LDA places the high in-plane Raman mode of hexagonal boron nitride almost on the line measured for a nanostructured powder, but the agreement is probably in part accidental. The calculation describes a perfect crystal, and it lies clearly above the line of a good crystal. The lower infrared band is missed by every level shown, in a way that points to the sample or the assignment.

A practitioner would choose LDA here because the mode is governed by stiff B–N bonds within a layer, which local and semilocal functionals usually describe to within a few per cent. The layers must also hold together while the cell relaxes. LDA binds them at a reasonable distance, though not through true dispersion forces, whereas plain PBE hardly binds them and needs a correction or a fixed cell. An empirical force field would be cheaper but only as good as its fit. A hybrid functional would cost far more, and would still leave out anharmonicity, which matters as much at this accuracy. Linear response at the zone centre needs only the four-atom cell, and the whole job takes less than half an hour of CPU time.

The measurements come from "Nanostructured Boron Nitride With High Water Dispersibility For Boron Neutron Capture Therapy" (2016, doi:10.1038/srep35535). The single-crystal line is one that the paper cites from earlier work. No errors or measurement temperature are given, and the powder's Raman line is broadened.

| quantity, as the paper describes it | measured | unit | conditions | method | source |
| --- | --- | --- | --- | --- | --- |
| Raman mode: E2g in-plane | 1381 | cm⁻¹ | – | micro-Raman; autoclave-grown nanostructured powder | this paper |
| infrared mode: B-N band of hexagonal BN | 1413 | cm⁻¹ | – | FTIR; autoclave-grown nanostructured powder | this paper |
| infrared mode: B-N band at lower wavenumber | 715 | cm⁻¹ | – | FTIR; autoclave-grown nanostructured powder | this paper |
| Raman mode: E2g in-plane | 1367 | cm⁻¹ | – | Raman; high-quality single crystal, quoted from earlier work | earlier work, as cited there |

The paper assigns its Raman line to E2g, but gives the two infrared bands no symmetry. Here the upper one is set against the in-plane E1u mode and the lower one against the out-of-plane A2u mode, the only infrared-active modes of the ideal crystal.

The LDA run used Quantum ESPRESSO 7.5. In the input, `ecutwfc = 84` sets the plane-wave cutoff in Ry and the last line the 12×12×4 mesh. The commands then relax the structure, repeat the self-consistent step and call `ph.x` for the phonons; `dynmat.x` extracts the frequencies.

The input:

```
&CONTROL
  calculation = 'scf'
  prefix = 'pwscf'
  outdir = './tmp'
  pseudo_dir = './pseudo'
  tprnfor = .true.
  tstress = .true.
  disk_io = 'low'
/
&SYSTEM
  ibrav = 0
  celldm(1) = 8
  nat = 4
  ntyp = 2
  ecutwfc = 84
  nbnd = 14
  occupations = 'smearing'
  smearing = 'fd'
  degauss = 0.00367493
/
&ELECTRONS
  conv_thr = 8d-10
  electron_maxstep = 120
  mixing_beta = 0.5
/
ATOMIC_SPECIES
B     10.8100 B.upf
N     14.0070 N.upf
CELL_PARAMETERS alat
  0.5901236741981   0.0000000000000   0.0000000000000
 -0.2950618370991   0.5110620932419   0.0000000000000
  0.0000000000000   0.0000000000000   1.5674569556474
ATOMIC_POSITIONS crystal
B      0.3333333333    0.6666666667    0.2500000000
B      0.6666666667    0.3333333333    0.7500000000
N      0.3333333333    0.6666666667    0.7500000000
N      0.6666666667    0.3333333333    0.2500000000
K_POINTS automatic
12 12 4 0 0 0
```

Command:

```
OMP_NUM_THREADS=1 mpirun -n 4 pw.x -nk 4 -in pw.in > pw.out
OMP_NUM_THREADS=1 mpirun -n 4 pw.x -nk 4 -in relax.in > relax.out
OMP_NUM_THREADS=1 mpirun -n 4 pw.x -nk 4 -in scf2.in > scf2.out
OMP_NUM_THREADS=1 mpirun -n 4 ph.x -nk 4 -in ph.in > ph.out
OMP_NUM_THREADS=1 mpirun -n 1 dynmat.x -in dynmat.in > dynmat.out
OMP_NUM_THREADS=1 mpirun -n 1 dynmat.x -in dynmat_lo.in > dynmat_lo.out
```

What it prints ([...] marks what is left out):

```
This program is part of the open-source Quantum ESPRESSO suite
     for quantum simulation of materials; please cite
         "P. Giannozzi et al., J. Phys.:Condens. Matter 21 395502 (2009);
         "P. Giannozzi et al., J. Phys.:Condens. Matter 29 465901 (2017);
         "P. Giannozzi et al., J. Chem. Phys. 152 154105 (2020);
          URL
     in publications or presentations arising from this work. More details at

     Message from routine setup:
     using ibrav=0 with symmetry is DISCOURAGED, use correct ibrav instead

     K-points division:     npool     =       4
[...]

     the Fermi energy is     7.4581 ev

!    total energy              =     -53.68538162 Ry
     estimated scf accuracy    <          1.3E-10 Ry
     smearing contrib. (-TS)   =      -0.00000000 Ry
     internal energy E=F+TS    =     -53.68538162 Ry

     The total energy is F=E-TS. E is the sum of the following terms:
     one-electron contribution =     -15.98714962 Ry
     hartree contribution      =      16.27805017 Ry
     xc contribution           =     -17.23201601 Ry
     ewald contribution        =     -36.74426616 Ry

     convergence has been achieved in   9 iterations

     Forces acting on atoms (cartesian axes, Ry/au):

     atom    1 type  1   force =     0.00000000    0.00000000   -0.00000000
     atom    2 type  1   force =    -0.00000000   -0.00000000    0.00000000
     atom    3 type  2   force =     0.00000000    0.00000000   -0.00000000
     atom    4 type  2   force =    -0.00000000   -0.00000000   -0.00000000

     Total force =     0.000000     Total SCF correction =     0.000000

     Computing stress (Cartesian axis) and pressure

          total   stress  (Ry/bohr**3)                   (kbar)     P=      -29.06
  -0.00027600  -0.00000000   0.00000000          -40.60       -0.00        0.00
  -0.00000000  -0.00027600  -0.00000000           -0.00      -40.60       -0.00
   0.00000000  -0.00000000  -0.00004071            0.00       -0.00       -5.99

=------------------------------------------------------------------------------=
   JOB DONE.
[...]
```

Time: 5.9 min of wall time (23 min of CPU time) on 4 threads of Intel Xeon Platinum 8375C at 2.90GHz (Ice Lake), shared host; peak memory 0.28 GiB.

The printed output belongs to the starting cell. Its pressure of −29.06 kbar shows that LDA wants a smaller cell, and the phonons were computed after relaxation to 8.69 Å³ an atom, at zero pressure. The program warns that "using ibrav=0 with symmetry is DISCOURAGED"; the two in-plane stresses are equal, so the hexagonal symmetry was kept and the warning does no visible harm. The smearing term is zero, as it should be in an insulator.

| quantity | unit | measured | LDA (QE, PseudoDojo 0.4.1): value, miss |
| --- | --- | --- | --- |
| E2g(high) in-plane Raman, nanopowder | cm⁻¹ | 1381 | 1386.0, +5.0 (+0.4 %) |
| E1u in-plane IR (band maximum) | cm⁻¹ | 1413 | 1386.0, −27.0 (−1.9 %) |
| A2u out-of-plane IR (band maximum) | cm⁻¹ | 715 | 756.2, +41.2 (+5.8 %) |
| E2g(high) in-plane Raman, crystal | cm⁻¹ | 1367 | 1386.0, +19.0 (+1.4 %) |
| CPU time of the runs behind the values | min |  | 23 (Xeon 8375C) |

The proper test of an ideal lattice is the crystal line at 1367 cm⁻¹, where LDA is 19.0 cm⁻¹ too high. Two causes have the right sign. Anharmonicity typically lowers such a mode by 1 to 3 %, or roughly 10 to 40 cm⁻¹. LDA also shortens the bonds: the in-plane stress of −40.60 kbar at the starting cell, with a stiffness of roughly 1000 GPa, implies a contraction of about 0.4 % in a, worth roughly 10 to 20 cm⁻¹. Together they could more than cover the miss, so the residual error of LDA itself remains unknown.

The computed E1u frequency is transverse and omits the long-range field that splits transverse from longitudinal modes. A powder's absorption maximum normally lies between the two, so a value 27.0 cm⁻¹ below the band is no clear failure.

The same argument makes the A2u row worse, since the band should lie above the computed 756.2 cm⁻¹, not 41.2 cm⁻¹ below it. Crystals usually show this mode near 780 cm⁻¹ (recalled), which would make LDA slightly low instead.

| quantity | unit | measured | PBE (QE, PseudoDojo 0.4.1): value, miss | PBE-D3BJ TWO-BODY (QE, PseudoDojo 0.4.1): value, miss |
| --- | --- | --- | --- | --- |
| E2g(high) in-plane Raman, nanopowder | cm⁻¹ | 1381 | 1362.0, −19.0 (−1.4 %) | 1359.1, −21.9 (−1.6 %) |
| E1u in-plane IR (band maximum) | cm⁻¹ | 1413 | 1362.1, −50.9 (−3.6 %) | 1359.1, −53.9 (−3.8 %) |
| A2u out-of-plane IR (band maximum) | cm⁻¹ | 715 | 751.5, +36.5 (+5.1 %) | 749.3, +34.3 (+4.8 %) |
| E2g(high) in-plane Raman, crystal | cm⁻¹ | 1367 | 1362.0, −5.0 (−0.4 %) | 1359.1, −7.9 (−0.6 %) |
| CPU time of the runs behind the values | min |  | 44 (Neoverse V1) | 39 (EPYC 7571) |

Both PBE levels come nearer to the crystal line, and LDA nearer to the powder line, but these differences are within the anharmonic allowance and rank nothing. In the infrared, LDA is nearer for the upper band and both PBE levels for the lower, but neither band is a clean test. PBE was run on a denser 18×18×6 mesh in a cell that it finds compressed by 3.0 GPa, which probably raises its in-plane frequencies. The dispersion-corrected level and LDA were each relaxed to their own cell; LDA's is the smaller, with a = 2.489 Å against 2.505 Å, which favours a higher LDA frequency. The processors differ too, so the costs do not separate the levels.

The authors attribute the powder's Raman upshift to compressive strain, and also mention weaker coupling between layers and the higher frequency seen in polycrystalline material. Their diffraction cell has a = 2.0896 Å, against a reference of 2.5040 Å, a loss of about 30 % in layer area. With a Grüneisen parameter between 1 and 2, the observed upshift of 14 cm⁻¹ needs only about 1 % or less. Slight strain remains possible, but that cell cannot belong to the lattice giving the Raman line. Electron microscopy gives a layer spacing of 0.315 nm, which disagrees with the diffraction value of c as well.

One conjecture would connect several of these oddities: leftover boric acid, a starting material. It has layers about 0.32 nm apart and infrared bands near 1200, 1400 and 3200 cm⁻¹ (recalled), and borates often absorb near 700 cm⁻¹. The paper reports bands at 1181 and 3208 cm⁻¹, which it assigns to BN–O and B–OH, and a weight loss up to 200 °C, which it ascribes to water. The powder also seems to form a clear solution in water, as boric acid would. Against the idea, the authors report that the powder still diffracts as boron nitride when suspended in water. If it holds all the same, the upper infrared band may belong partly to the acid too. An infrared spectrum after thorough washing would test it.

The Raman line lies within 1.6 % of all three calculations for an ordinary boron nitride lattice, which speaks for B–N bonds of nearly normal length. The 715 cm⁻¹ band lies at least 34.3 cm⁻¹ below the A2u mode at all three levels shown, and its origin remains open.

1 further measured value of the paper is in no table here.
